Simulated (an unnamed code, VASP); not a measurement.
# BP: VASP beside the unnamed code, part 2 of 2

Wanted: the spread between two codes on one cell, functional and k mesh. The cell is taken from a series of runs on this material, whose earlier steps may have relaxed, scaled, displaced or heated it; both programs get it as it stands.

VASP 6.6.1 and the unnamed code.

So far: The starting structure; the unnamed code: relaxation of cell and atoms, LDA, pair 1; VASP: relaxation of cell and atoms, LDA, pair 1; Differences.

## Step 5: VASP: relaxation of cell and atoms, LDA, pair 2

Level of this step: LDA; plane waves and PAW (B, P) (VASP).

The relaxed volume is the usual yardstick between codes: in a stiff, nearly cubic crystal its relative difference is about their pressure difference at one cell divided by the bulk modulus.

INCAR reads:

```
SYSTEM = BP
PREC = Accurate
ENCUT = 500
EDIFF = 1E-07
NELM = 120
ISMEAR = 0
SIGMA = 0.01
LREAL = .FALSE.
ALGO = Normal
GGA = CA
NBANDS = 14
LORBIT = 11
LWAVE = .FALSE.
LCHARG = .FALSE.
ISIF = 3
IBRION = 2
NSW = 80
EDIFFG = -0.005
LASPH = .TRUE.
GGA_COMPAT = .FALSE.
NELMIN = 4
EFERMI = MIDGAP
```

POSCAR reads:

```
BP
1.0
    3.1584650000      0.0000000000      0.0000000000
   -1.5792320000      2.7353110000      0.0000000000
    0.0000000000      0.0000000000      5.2411380000
B P
2 2
Direct
    0.6666663947      0.3333332115      0.5004655477
    0.3333331059      0.6666664229      0.0004655477
    0.6666663947      0.3333332115      0.8745345000
    0.3333331059      0.6666664229      0.3745345000
```

KPOINTS reads:

```
Automatic mesh
0
Gamma
12 12 8
0 0 0
```

Potentials, in the order of the species: B and P (LDA family, release 64).

Command:

```sh
> mpirun -np 1 vasp_std
```

Numbers of over 12 decimals in the logs are rounded to 6 here.

Output:

```text
[... set-up lines as in an earlier step ...]
 entering main loop
       N       E                     dE             d eps       ncg     rms          rms(c)
DAV:   1     0.329461113496E+02    0.32946E+02   -0.69671E+03  2660   0.985E+02
DAV:   2    -0.279988508063E+02   -0.60945E+02   -0.55794E+02  3640   0.169E+02
DAV:   3    -0.305355665866E+02   -0.25367E+01   -0.25173E+01  3604   0.332E+01
DAV:   4    -0.305578540981E+02   -0.22288E-01   -0.22280E-01  3140   0.372E+00
[...]
DAV:  11    -0.287599262546E+02   -0.60579E-05   -0.13857E-05  3374   0.244E-02    0.404E-02
DAV:  12    -0.287599250842E+02    0.11704E-05   -0.44883E-06  3134   0.120E-02    0.456E-03
DAV:  13    -0.287599251652E+02   -0.80982E-07   -0.36174E-07  3350   0.390E-03
   1 F= -.28759925E+02 E0= -.28759925E+02  d E =-.287599E+02
[...]
N       E                     dE             d eps       ncg     rms          rms(c)
DAV:   1    -0.287599597349E+02   -0.34651E-04   -0.74021E-04  2942   0.206E-01    0.364E-02
DAV:   2    -0.287599365254E+02    0.23210E-04   -0.34745E-05  3368   0.403E-02    0.235E-02
DAV:   3    -0.287599294395E+02    0.70859E-05   -0.17209E-05  2912   0.223E-02    0.565E-03
DAV:   4    -0.287599291631E+02    0.27636E-06   -0.60421E-07  3344   0.567E-03    0.456E-03
DAV:   5    -0.287599290053E+02    0.15783E-06   -0.20025E-07  2112   0.298E-03    0.165E-03
DAV:   6    -0.287599290026E+02    0.26942E-08   -0.29580E-08  1552   0.117E-03
   2 F= -.28759929E+02 E0= -.28759929E+02  d E =-.383737E-05
 trial-energy change:   -0.000004  1 .order   -0.000004   -0.000046    0.000037
 step:   0.5503(harm=  0.5503)  dis= 0.00002  next Energy=   -28.759938 (dE=-0.126E-04)
[...]
N       E                     dE             d eps       ncg     rms          rms(c)
DAV:   1    -0.287599437022E+02   -0.14697E-04   -0.15002E-04  2900   0.924E-02    0.159E-02
DAV:   2    -0.287599390403E+02    0.46619E-05   -0.70285E-06  3320   0.182E-02    0.103E-02
DAV:   3    -0.287599375921E+02    0.14482E-05   -0.34481E-06  2900   0.100E-02    0.256E-03
DAV:   4    -0.287599375351E+02    0.56943E-07   -0.10725E-07  1846   0.251E-03
   3 F= -.28759938E+02 E0= -.28759938E+02  d E =-.123699E-04
[...]
reached required accuracy - stopping structural energy minimisation
```

Hardware: 1 MPI rank of Intel Xeon Platinum 8375C at 2.90GHz (Ice Lake), shared host.

OUTCAR, selected parts (step 5):

```text
  Total        0.0008361      0.0008361      0.0008400      0.0000000      0.0000000      0.0000000
  in kB        0.0296064      0.0296064      0.0297429      0.0000000      0.0000000      0.0000000
  external PRESSURE =       0.0296519 kB  Pullay stress =       0.0000000 kB

 POSITION                                       TOTAL-FORCE (eV/Angst)
 -----------------------------------------------------------------------------------
      1.57883      0.91154      2.62249         0.000000     -0.000000      0.000985
     -0.00000      1.82307      0.00242        -0.000000      0.000000      0.000985
      1.57883      0.91154      4.58270         0.000000      0.000000     -0.000985
     -0.00000      1.82307      1.96263        -0.000000     -0.000000     -0.000985
 -----------------------------------------------------------------------------------
    total drift:                                0.000277      0.000278      0.000061

  FREE ENERGIE OF THE ION-ELECTRON SYSTEM (eV)
  ---------------------------------------------------
  free  energy   TOTEN  =       -28.7599375351 eV

  energy  without entropy=      -28.7599375351  energy(sigma->0) =      -28.75993754

[... 1 part as in an earlier step ...]

[... 3 further parts left out ...]
[key lines of the parts left out:]
E-fermi :   8.5033
```

## Step 6: unnamed code: relaxation of cell and atoms, LDA, pair 2

The same cell, functional (in two slightly different forms) and mesh now go to the unnamed code, which takes its cutoff from its data sets.

The cell is taken from a series of runs on this material, whose earlier steps may have relaxed, scaled, displaced or heated it; both programs get it as it stands.

input.yaml reads:

```yaml
crystal:
  lattice:
    - [3.1584647564, 0.0, 0.0]
    - [-1.5792323782, 2.735310716, 0.0]
    - [0.0, 0.0, 5.2411377715]
  atoms:
    - { symbol: B, position: [0.6666666667, 0.3333333333, 0.5004655267] }
    - { symbol: B, position: [0.3333333333, 0.6666666667, 0.0004655267] }
    - { symbol: P, position: [0.6666666667, 0.3333333333, 0.8745344733] }
    - { symbol: P, position: [0.3333333333, 0.6666666667, 0.3745344733] }
kpoints:
  mp_grid: { grid: [12, 12, 8] }
hamiltonian:
  xc: lda
  pseudopotentials: { kind: paw, paw: { folder: soft_1 }, xc_functional: pbe }
scf:
  occupations: { method: fixed }
output:
  forces: true
  stress: true
  eigenvalues: true
relax:
  adjacent_minimum: "off"
  f_tol: 0.001
  max_steps: 60
  cell: { stress_tol: 0.01 }
```

Command:

```sh
> dft run input.yaml --threads 4 --pin off --max-ram 10240MiB --backend cpu --events-out ev --progress --plain --runs-dir out
```

Output:

```text
[...]
Crystal: 4 atoms, lattice volume = 45.280 Å³
Basis set: ecut = 420 eV, 881 PW (Γ)
Bands: 12, of which v1, the nominal top of the filled ones, is band 8 counted from 1 (7 counted from 0)
Symmetry: 12 space group operations
[...]
k-points: 95 of 1152 (time reversal used)
[...]
--- Relaxed structure (3 steps of the walk, 3 accepted, 1 SCFs on fresh bases) ---
[...]
cell:  # Å, volume = 45.2793 Å³
    - [3.158363, 0, 0]
    - [-1.579181, 2.735222, 0]
    - [0, 0, 5.241376]
  atoms:
    - { symbol: B, position: [0.666667, 0.333333, 0.500474] }
    - { symbol: B, position: [0.333333, 0.666667, 0.000474251] }
    - { symbol: P, position: [0.666667, 0.333333, 0.874526] }
    - { symbol: P, position: [0.333333, 0.666667, 0.374526] }
[key lines of the parts left out:]
SCF converged after 4 iterations
Free energy (F): -1753.235907 eV
Fermi energy:    9.785014 eV
P = ⅓ Tr σ = -0.0022 GPa (-0.022 kbar)
```

It took 4.1 s on 4 threads of Intel Xeon Platinum 8488C (Sapphire Rapids), shared host; peak memory 0.51 GiB.

## Step 7: Differences

Both answers:

```csv
quantity,unnamed code,VASP,difference
volume (Å³),45.28,45.25,+0.07 %
"edge a after relaxation, in the typed setting (Å)",3.158,3.158,+0.02 %
"edge c after relaxation, in the typed setting (Å)",5.241,5.240,+0.02 %
```

## Step 8: Results

```json
{
 "difference in volume (relaxation of cell and atoms, LDA, pair 1)": "0.067 %",
 "difference in volume (relaxation of cell and atoms, LDA, pair 2)": "0.068 %"
}
```

In words: The difference in volume is 0.068 % (relaxation of cell and atoms, LDA, pair 2), within the 1.2 % picked in this series as the mark of a large difference, as far as the stopping tolerances let one tell. 1 further pair of this series is not shown here. Such differences can come from data sets, numerical settings and the points named under the comparisons, not from the functional's error against experiment.

[Lines on the potential files, build, host, timing and source positions are cut from VASP's logs without a mark.]

[Logs are printed without paths, hosts, clocks, repeated set-up lines and the standing remarks that a program may print on its own settings, such as how far it seeks lower states.]

[Hosts, paths, dates, database ids (printed as entryN), source tags and the programs' standing remarks are cut or masked in the printed files.]

[VASP runs that did not converge can be left out without a line of their own.]
